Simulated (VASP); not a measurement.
# RbLuSe2 (R-3m) in VASP: notebook, part 2 of 2

VASP 6.6.1. The steps go on from the part before.

**4. Single point, PBEsol**

This run uses another cell than the first one, of 28.44 Å³/atom.

File INCAR:

```
PREC = Accurate
ENCUT = 520
EDIFF = 1E-7
ISMEAR = 0
SIGMA = 0.01
LREAL = False
LASPH = True
NELM = 80
ALGO = Normal
ISIF = 2
LWAVE = False
LCHARG = True
GGA = PS
LELF = True
LVHAR = True
NBANDS = 31
```

File KPOINTS:

```
Automatic mesh
0
Gamma
  6 6 6
```

File POSCAR:

```
RbLuSe2
1.0
    2.0460689710      1.1812984712      7.8446362881
   -2.0460689710      1.1812984712      7.8446362881
    0.0000000000     -2.3625969423      7.8446362881
Rb Lu Se
1 1 2
Direct
    0.0000000000      0.0000000000      0.0000000000
    0.5000000000      0.5000000000      0.5000000000
    0.2314315179      0.2314315179      0.2314315179
    0.7685684821      0.7685684821      0.7685684821
```

Potentials or basis: VASP PAW PBE potentials, release 64 (Rb_sv, Lu, Se).

Run with:

```sh
$ cat potpaw_PBE.64/Rb_sv/POTCAR potpaw_PBE.64/Lu/POTCAR potpaw_PBE.64/Se/POTCAR > POTCAR
$ mpirun -np 1 vasp_std > vasp.out
```

OUTCAR:

```text
PREC = Accurate
   ENCUT = 520
   EDIFF = 1E-7
   ISMEAR = 0
   LREAL = False
   LASPH = True
   NELM = 80
   ISIF = 2
   GGA = PS

 ion  position               nearest neighbor table
   1  0.000  0.000  0.000-   4 3.37   3 3.37   4 3.37   4 3.37   3 3.37   3 3.37   2 4.58   2 4.58
                             2 4.58   2 4.58   2 4.58   2 4.58
   2  0.500  0.500  0.500-   3 2.81   4 2.81   3 2.81   3 2.81   4 2.81   4 2.81   1 4.58   1 4.58
                             1 4.58   1 4.58   1 4.58   1 4.58
   3  0.231  0.231  0.231-   2 2.81   2 2.81   2 2.81   1 3.37   1 3.37   1 3.37
   4  0.769  0.769  0.769-   2 2.81   2 2.81   2 2.81   1 3.37   1 3.37   1 3.37

  LATTYP: Found a trigonal (rhomboedric) cell.
 ALAT       =     8.1926908159
 COS(alpha) =     0.8752566498

  Lattice vectors:

 A1 = (   2.0460689710,   1.1812984712,   7.8446362881)
 A2 = (  -2.0460689710,   1.1812984712,   7.8446362881)
 A3 = (   0.0000000000,  -2.3625969423,   7.8446362881)

Analysis of symmetry for initial positions (statically):
=====================================================================
 Subroutine PRICEL returns:
 Original cell was already a primitive cell.

 Routine SETGRP: Setting up the symmetry group for a
 trigonal (rhombohedral) supercell.

 Subroutine GETGRP returns: Found 12 space group operations
 (whereof 12 operations were pure point group operations)
 out of a pool of 12 trial point group operations.

The static configuration has the point symmetry D_3d.

Analysis of symmetry for dynamics (positions and initial velocities):
=====================================================================
 Subroutine PRICEL returns:
 Original cell was already a primitive cell.

 Routine SETGRP: Setting up the symmetry group for a
 trigonal (rhombohedral) supercell.

 Subroutine GETGRP returns: Found 12 space group operations
 (whereof 12 operations were pure point group operations)
 out of a pool of 12 trial point group operations.

The dynamic configuration has the point symmetry D_3d.

 Subroutine INISYM returns: Found 12 space group operations
 (whereof 12 operations are pure point group operations),
 and found     1 'primitive' translations

----------------------------------------------------------------------------------------

                                     Primitive cell

  volume of cell :     113.7638

  direct lattice vectors                    reciprocal lattice vectors
     2.046068971  1.181298471  7.844636288     0.244371039  0.141087685  0.042491879
    -2.046068971  1.181298471  7.844636288    -0.244371039  0.141087685  0.042491879
     0.000000000 -2.362596942  7.844636288     0.000000000 -0.282175370  0.042491879

  length of vectors
     8.192690816  8.192690816  8.192690816     0.285356793  0.285356793  0.285356793

  position of ions in fractional coordinates (direct lattice)
     0.000000000  0.000000000  0.000000000
     0.500000000  0.500000000  0.500000000
     0.231431518  0.231431518  0.231431518
     0.768568482  0.768568482  0.768568482

  ion indices of the primitive-cell ions
   primitive index   ion index
                 1           1
                 2           2
                 3           3
[... 25 lines left out ...]

 Found     32 irreducible k-points:

 Following reciprocal coordinates:
            Coordinates               Weight
  0.000000  0.000000  0.000000      1.000000
  0.166667 -0.000000  0.000000      6.000000
  0.333333 -0.000000  0.000000      6.000000
  0.500000  0.000000  0.000000      3.000000
  0.166667  0.166667 -0.000000      6.000000
  0.333333  0.166667  0.000000     12.000000
[... 16 lines left out ...]
  0.500000  0.500000  0.166667      6.000000
 -0.333333  0.500000  0.166667     12.000000
 [... further k-points ...]
   k-points           NKPTS =     32   k-points in BZ     NKDIM =     32   number of bands    NBANDS=     31
   number of dos      NEDOS =    301   number of ions     NIONS =      4
   total plane-waves  NPLWV = 262144
   dimension x,y,z NGX =    64 NGY =   64 NGZ =   64
[... 17 lines left out ...]
   NSW    =      0    number of steps for IOM
   IBRION =     -1    ionic relax: 0-MD 1-quasi-New 2-CG
   NFREE  =      0    steps in history (QN), initial steepest desc. (CG)
   ISIF   =      2    stress and relaxation
   ISYM   =      2    0-nonsym 1-usesym 2-fastsym
   POTIM  = 0.5000    time-step for ionic-motion
   TEBEG  =    0.0;   TEEND  =   0.0 temperature during run
   PSTRESS=    0.0 pullay stress
   NELECT =      46.0000    total number of electrons
   NUPDOWN=      -1.0000    fix difference up-down
   EMIN   =  10.00;   EMAX   =-10.00  energy-range for DOS
   EFERMI =   0.00;   METHOD = LEGACY
   ISMEAR =     0;   SIGMA  =   0.01  broadening in eV -4-tet -1-fermi 0-gaus
   EFERMI_NEDOS =   21; number of points for ismear=-14 and -15
   IALGO  =     38    algorithm
   IMIX   =      4    mixing-type and parameters
     AMIX     =   0.40;   BMIX     =  1.00
     AMIX_MAG =   1.60;   BMIX_MAG =  1.00
  volume/ion in A,a.u.               =      28.44       191.93
  Fermi-wavevector in a.u.,A,eV,Ry     =   1.210578  2.287661 19.939326  1.465499
  Thomas-Fermi vector in A             =   2.346120
   LORBIT       =      0    0 simple, 1 ext, 2 COOP (PROOUT), +10 PAW based schemes
   GGA     = PS    functional components
   LHFCALC =     F    Hartree Fock is set to
   AEXX    =    0.0000 exact exchange contribution
   IVDW    =     0    specifies the selected vdW correction
   LEPSILON=     F    determine dielectric tensor
   LRPA    =     F    only Hartree local field effects (RPA)
 non-spin polarized calculation
 Gauss-broadening in eV      SIGMA  =   0.01
  energy-cutoff  :      520.00
  volume of cell :      113.76
 maximum number of plane-waves:      3089
 NGX is ok and might be reduce to    64
   NGX = 31   NGY = 31   NGZ = 31

 number of electron      46.0000000 magnetization

 Free energy of the ion-electron system (eV)
  ---------------------------------------------------
  ext. energy  EPLUGINS =         0.00000000
  ---------------------------------------------------
  free energy    TOTEN  =       -20.40515041 eV

  energy without entropy =      -20.40515041  energy(sigma->0) =      -20.40515041

 E-fermi :   1.8186     XC(G=0):  -9.3372

 val. band max:        1.6827786330   @ k =   0.0000   0.0000   0.0000
 cond. band min:       3.4269736179   @ k =   0.5000   0.5000   0.0000
 fundamental gap:      1.7441949849
 Fermi energy:         1.8186456410

 k-point     1 :       0.0000    0.0000    0.0000
  band No.  band energies     occupation
      1     -53.8295      2.00000
      2     -24.6346      2.00000
      3     -24.5418      2.00000
      4     -24.4646      2.00000
      5     -24.4646      2.00000
      6     -10.5712      2.00000
[... 805 lines left out ...]
     30       7.8792      0.00000
     31       7.9727      0.00000

 [... further k-points ...]

------------------------ aborting loop because EDIFF is reached ----------------------------------------

  FORCE on cell =-STRESS in cart. coord.  units (eV):
  Direction    XX          YY          ZZ          XY          YZ          ZX
  --------------------------------------------------------------------------------------
  -------------------------------------------------------------------------------------
  Total        0.1560738      0.1560738      0.1331831      0.0000000      0.0000000      0.0000000
  in kB        2.1980458      2.1980458      1.8756668      0.0000000      0.0000000      0.0000000
  external PRESSURE =       2.0905861 kB  Pullay stress =       0.0000000 kB

 VOLUME and BASIS-vectors are now :
 -----------------------------------------------------------------------------
  energy-cutoff  :      520.00
  volume of cell :      113.76
      direct lattice vectors                 reciprocal lattice vectors
     2.046068971  1.181298471  7.844636288     0.244371039  0.141087685  0.042491879
    -2.046068971  1.181298471  7.844636288    -0.244371039  0.141087685  0.042491879
     0.000000000 -2.362596942  7.844636288     0.000000000 -0.282175370  0.042491879

 POSITION                                       TOTAL-FORCE (eV/Angst)
 -----------------------------------------------------------------------------------
      0.00000      0.00000      0.00000        -0.000000     -0.000000     -0.000000
      0.00000      0.00000     11.76695         0.000000     -0.000000      0.000000
      0.00000      0.00000      5.44649        -0.000000      0.000000      0.021273
      0.00000      0.00000     18.08742        -0.000000     -0.000000     -0.021273
 -----------------------------------------------------------------------------------
    total drift:                               -0.000000      0.000000     -0.000000

  FREE ENERGIE OF THE ION-ELECTRON SYSTEM (eV)
  ---------------------------------------------------
  free  energy   TOTEN  =       -20.4051504127 eV

  energy  without entropy=      -20.4051504127  energy(sigma->0) =      -20.40515041
```

OSZICAR:

```text
N       E                     dE             d eps       ncg     rms          rms(c)
DAV:   1     0.326055950884E+03    0.32606E+03   -0.19168E+04  2896   0.375E+03
DAV:   2     0.193179577083E+02   -0.30674E+03   -0.28808E+03  2512   0.618E+02
DAV:   3    -0.182046895327E+02   -0.37523E+02   -0.36827E+02  2567   0.118E+02
DAV:   4    -0.211246239696E+02   -0.29199E+01   -0.28993E+01  3491   0.298E+01
DAV:   5    -0.212168346791E+02   -0.92211E-01   -0.92081E-01  2684   0.385E+00    0.747E+00
DAV:   6    -0.204781488809E+02    0.73869E+00   -0.13465E+00  3328   0.381E+01    0.437E+00
DAV:   7    -0.204050028104E+02    0.73146E-01   -0.10546E+00  2649   0.477E+00    0.176E+00
DAV:   8    -0.204036251302E+02    0.13777E-02   -0.10176E-01  2844   0.357E+00    0.530E-01
DAV:   9    -0.204044159458E+02   -0.79082E-03   -0.87329E-03  2685   0.126E+00    0.158E-01
DAV:  10    -0.204049231455E+02   -0.50720E-03   -0.17606E-03  2869   0.195E-01    0.100E-01
DAV:  11    -0.204051245671E+02   -0.20142E-03   -0.24828E-04  2389   0.137E-01    0.268E-02
DAV:  12    -0.204051465402E+02   -0.21973E-04   -0.76074E-05  2733   0.650E-02    0.925E-03
DAV:  13    -0.204051503195E+02   -0.37793E-05   -0.16611E-05  2474   0.259E-02    0.294E-03
DAV:  14    -0.204051503404E+02   -0.20920E-07   -0.16265E-06  2846   0.123E-02    0.226E-03
DAV:  15    -0.204051504937E+02   -0.15332E-06   -0.68219E-07  2541   0.563E-03    0.102E-03
DAV:  16    -0.204051503879E+02    0.10579E-06   -0.14188E-07  1751   0.492E-03    0.396E-04
DAV:  17    -0.204051504127E+02   -0.24787E-07   -0.18042E-07  1631   0.184E-03
   1 F= -.20405150E+02 E0= -.20405150E+02  d E =-.353116E-84
```

stdout:

```text
POSCAR found type information on POSCAR RbLuSe
 POSCAR found :  3 types and       4 ions
 scaLAPACK will be used
 -----------------------------------------------------------------------------
|                                                                             |
|                                                                             |
|     You enforced a specific xc type in the INCAR file but a different       |
|     I HOPE YOU KNOW WHAT YOU ARE DOING!                                     |
|                                                                             |
 -----------------------------------------------------------------------------

 LDA part: xc-table for (Slater+PW92), standard interpolation
 POSCAR, INCAR and KPOINTS ok, starting setup
 FFT: planning ... GRIDC
 FFT: planning ... GRID_SOFT
 FFT: planning ... GRID
 WAVECAR not read
 entering main loop
```

It took 17 min on 1 thread of Oxide Virtual Turin-like, shared host; peak memory 0.6 GiB.

Results:

| Item | Value |
| --- | --- |
| Free energy | -20.4052 eV |
| Pressure | 0.2 GPa |
| Largest force | 0.021 eV/Å |
| Band gap on the k mesh | 1.74 eV (least direct gap 2.53 eV) |

Forces in eV/Å, atoms in the order of the input:
```
Rb   0.000  0.000  0.000
Lu   0.000  0.000  0.000
Se   0.000  0.000  0.021
Se   0.000  0.000 -0.021
```

Levels at points of the mesh, in eV from the valence-band top:
```csv
k point,band 20,band 21,band 22,band 23,band 24,band 25,band 26,band 27
"(0.00, 0.00, 0.00)",-1.75,-0.39,0.00,0.00,2.53,3.00,3.15,3.15
"(0.50, 0.00, 0.00)",-1.57,-1.54,-1.49,-1.07,2.19,3.79,4.51,4.90
"(0.50, 0.50, 0.00)",-1.86,-1.64,-1.02,-0.94,1.74,3.93,4.86,4.86
"(0.50, 0.50, 0.50)",-1.70,-1.36,-0.12,-0.12,3.04,3.21,3.21,3.73
```

Caveat: the PAW data sets were made with another functional, which shifts forces and pressure a little; spin-orbit coupling is left out, which moves the levels of the heavy elements. A k mesh can miss the band edges.

**5. Single point, PBEsol (z stretched by +0.5 %, x and y held)**

File INCAR:

```
SYSTEM = RbLuSe2
  PREC = Accurate
  ENCUT = 520
  EDIFF = 1E-7
  ISMEAR = 0
  SIGMA = 0.01
  LREAL = .False.
  LASPH = .True.
  NELM = 100
  ALGO = Normal
  ISIF = 2
  LWAVE = .False.
  LCHARG = .False.
  GGA = PS
  NBANDS = 31
```

File KPOINTS:

```
regular mesh
0
Gamma
  6 6 6
  0 0 0
```

File POSCAR:

```
RbLuSe2
1.0
    2.0460689709      1.1812984712      7.8838594695
   -2.0460689709      1.1812984712      7.8838594695
    0.0000000000     -2.3625969423      7.8838594695
Rb Lu Se
1 1 2
Direct
    0.0000000000      0.0000000000      0.0000000000
    0.5000000000      0.5000000000      0.5000000000
    0.2312800944      0.2312800944      0.2312800944
    0.7687199056      0.7687199056      0.7687199056
```

Run with:

```sh
$ cat potpaw_PBE.64/Rb_sv/POTCAR potpaw_PBE.64/Lu/POTCAR potpaw_PBE.64/Se/POTCAR > POTCAR
$ mpirun -np 1 vasp_std > vasp.out
```

It took 13 min on 1 thread of Oxide Virtual Turin-like, shared host; peak memory 0.6 GiB.

The run converged. Its results:

- Free energy: -20.4051 eV
- Pressure: 0.0 GPa
- Largest force: 0.020 eV/Å
- Band gap on the k mesh: 1.75 eV (least direct gap 2.48 eV)

Forces on the atoms (eV/Å):
```
Rb   0.000  0.000  0.000
Lu   0.000  0.000  0.000
Se   0.000  0.000  0.020
Se   0.000  0.000 -0.020
```

Stress tensor (GPa, compression positive):
```
 0.10  0.00  0.00
 0.00  0.10  0.00
 0.00  0.00 -0.19
```

Levels at points of the mesh, in eV from the valence-band top:
| k point | band 21 | band 22 | band 23 | band 24 | band 25 | band 26 |
| --- | --- | --- | --- | --- | --- | --- |
| (0.00, 0.00, 0.00) | -0.41 | 0.00 | 0.00 | 2.48 | 3.00 | 3.15 |
| (0.50, 0.00, 0.00) | -1.53 | -1.49 | -1.06 | 2.18 | 3.77 | 4.51 |
| (0.50, 0.50, 0.00) | -1.63 | -1.03 | -0.94 | 1.75 | 3.90 | 4.84 |
| (0.50, 0.50, 0.50) | -1.37 | -0.11 | -0.11 | 3.04 | 3.21 | 3.21 |

Caveat: the cell differs from its parent crystal (z stretched by +0.5 %, x and y held); the PAW data sets were made with another functional, which shifts forces and pressure a little; spin-orbit coupling is left out, which moves the levels of the heavy elements. A k mesh can miss the band edges.

**6. Single point, PBEsol**

This run uses another cell than the first one, of 28.87 Å³/atom.

File INCAR:

```
PREC = Accurate
ENCUT = 520
EDIFF = 1E-6
ISMEAR = 0
SIGMA = 0.01
LREAL = False
LASPH = True
NELM = 60
ALGO = Normal
ISIF = 2
LWAVE = False
LCHARG = False
GGA = PS
NBANDS = 31
```

File KPOINTS:

```
regular mesh
0
Gamma
  6 6 6
```

File POSCAR:

```
RbLuSe2
1.0
    2.0562993158      1.1872049635      7.8838594695
   -2.0562993158      1.1872049635      7.8838594695
    0.0000000000     -2.3744099270      7.8838594695
Rb Lu Se
1 1 2
Direct
    0.0000000000      0.0000000000      0.0000000000
    0.5000000000      0.5000000000      0.5000000000
    0.2310385417      0.2310385417      0.2310385417
    0.7689614583      0.7689614583      0.7689614583
```

Potentials or basis: VASP PAW PBE potentials, release 64 (Rb_sv, Lu, Se).

Run with:

```sh
$ cat potpaw_PBE.64/Rb_sv/POTCAR potpaw_PBE.64/Lu/POTCAR potpaw_PBE.64/Se/POTCAR > POTCAR
$ mpirun -np 1 vasp_std > vasp.out
```

It took 13 min on 1 thread of Oxide Virtual Turin-like, shared host; peak memory 0.6 GiB.

The run converged. Its results:

- Free energy: -20.4040 eV
- Pressure: -0.4 GPa
- Largest force: 0.021 eV/Å
- Band gap on the k mesh: 1.79 eV (least direct gap 2.49 eV)

Forces on the atoms (eV/Å):
```
Rb   0.000  0.000  0.000
Lu   0.000  0.000  0.000
Se   0.000  0.000  0.021
Se   0.000  0.000 -0.021
```

Levels at points of the mesh, in eV from the valence-band top:
```csv
k point,band 19,band 20,band 21,band 22,band 23,band 24,band 25,band 26,band 27,band 28
"(0.00, 0.00, 0.00)",-1.73,-1.73,-0.38,0.00,0.00,2.49,3.00,3.16,3.16,4.78
"(0.50, 0.00, 0.00)",-2.70,-1.53,-1.51,-1.45,-1.06,2.22,3.80,4.46,4.87,5.43
"(0.50, 0.50, 0.00)",-2.45,-1.81,-1.60,-1.00,-0.94,1.79,3.89,4.83,4.83,5.01
"(0.50, 0.50, 0.50)",-1.68,-1.68,-1.33,-0.11,-0.11,3.03,3.21,3.21,3.70,4.67
```

Caveat: the PAW data sets were made with another functional, which shifts forces and pressure a little; spin-orbit coupling is left out, which moves the levels of the heavy elements. A k mesh can miss the band edges.

**7. Single point, PBEsol**

This run uses another cell than the first one, of 28.44 Å³/atom.

File INCAR:

```
SYSTEM = RbLuSe2
PREC = Accurate ; ENCUT = 520
EDIFF = 1E-6 ; ISMEAR = -1
SIGMA = 0.05 ; LREAL = .False.
LASPH = .True. ; NELM = 100
ALGO = Normal ; ISIF = 2
LWAVE = .False. ; LCHARG = .False.
GGA = PS ; NBANDS = 31
```

File KPOINTS:

```
Automatic mesh
0
Gamma
  8 8 8
  0 0 0
```

File POSCAR:

```
RbLuSe2
1.0
    2.0460689709      1.1812984712      7.8446362881
   -2.0460689709      1.1812984712      7.8446362881
    0.0000000000     -2.3625969423      7.8446362881
Rb Lu Se
1 1 2
Direct
    0.0000000000      0.0000000000      0.0000000000
    0.5000000000      0.5000000000      0.5000000000
    0.2314315179      0.2314315179      0.2314315179
    0.7685684821      0.7685684821      0.7685684821
```

Run with:

```sh
$ cat potpaw_PBE.64/Rb_sv/POTCAR potpaw_PBE.64/Lu/POTCAR potpaw_PBE.64/Se/POTCAR > POTCAR
$ mpirun -np 1 vasp_std > vasp.out
```

Wall time 20 min (1 thread of Oxide Virtual Turin-like, shared host); peak memory 0.69 GiB.

The run converged. Its results:

- Free energy: -20.4083 eV
- Pressure: 0.2 GPa
- Largest force: 0.022 eV/Å
- Band gap on the k mesh: 1.75 eV (least direct gap 2.53 eV)

Forces in eV/Å, atoms in the order of the input:
```
Rb   0.000  0.000  0.000
Lu   0.000  0.000  0.000
Se   0.000  0.000  0.022
Se   0.000  0.000 -0.022
```

Levels at points of the mesh, in eV from the valence-band top:
| k point | band 20 | band 21 | band 22 | band 23 | band 24 | band 25 | band 26 | band 27 |
| --- | --- | --- | --- | --- | --- | --- | --- | --- |
| (0.00, 0.00, 0.00) | -1.75 | -0.39 | 0.00 | 0.00 | 2.53 | 3.00 | 3.15 | 3.15 |
| (0.50, 0.00, 0.00) | -1.56 | -1.53 | -1.49 | -1.07 | 2.19 | 3.79 | 4.51 | 4.91 |
| (0.50, 0.50, 0.00) | -1.86 | -1.64 | -1.02 | -0.94 | 1.75 | 3.93 | 4.86 | 4.86 |
| (0.50, 0.50, 0.50) | -1.70 | -1.36 | -0.12 | -0.12 | 3.04 | 3.21 | 3.21 | 3.73 |

Caveat: the PAW data sets were made with another functional, which shifts forces and pressure a little; spin-orbit coupling is left out, which moves the levels of the heavy elements. A k mesh can miss the band edges.

**8. The runs side by side**

```tsv
cell	k mesh	smearing	gap on the mesh (eV)	pressure (GPa)	largest force (eV/Å)
a = 8.155 Å, angles 29.1°, 4 atoms, atomic positions A	6 × 6 × 6	gaussian 0.01 eV	1.74	0.4	0.02
a = 8.193 Å, angles 28.9°, 4 atoms, atomic positions B	6 × 6 × 6	gaussian 0.01 eV	1.74	0.2	0.02
a = 8.230 Å, angles 28.8°, 4 atoms, atomic positions C	6 × 6 × 6	gaussian 0.01 eV	1.75	0.0	0.02
a = 8.234 Å, angles 28.9°, 4 atoms, atomic positions D	6 × 6 × 6	gaussian 0.01 eV	1.79	-0.4	0.02
a = 8.193 Å, angles 28.9°, 4 atoms, atomic positions B	8 × 8 × 8	fermi-dirac 0.05 eV	1.75	0.2	0.02
```

Alike in all rows: task single point; level PBEsol; potentials or basis VASP PAW PBE potentials, release 64 (Rb_sv, Lu, Se); no spin polarisation; cutoff (eV) 520.

Caveats: the PAW data sets were made with another functional, which shifts forces and pressure a little; spin-orbit coupling is left out, which moves the levels of the heavy elements.

Total energies depend on the potentials used, so only differences within one code and one set of settings carry meaning.
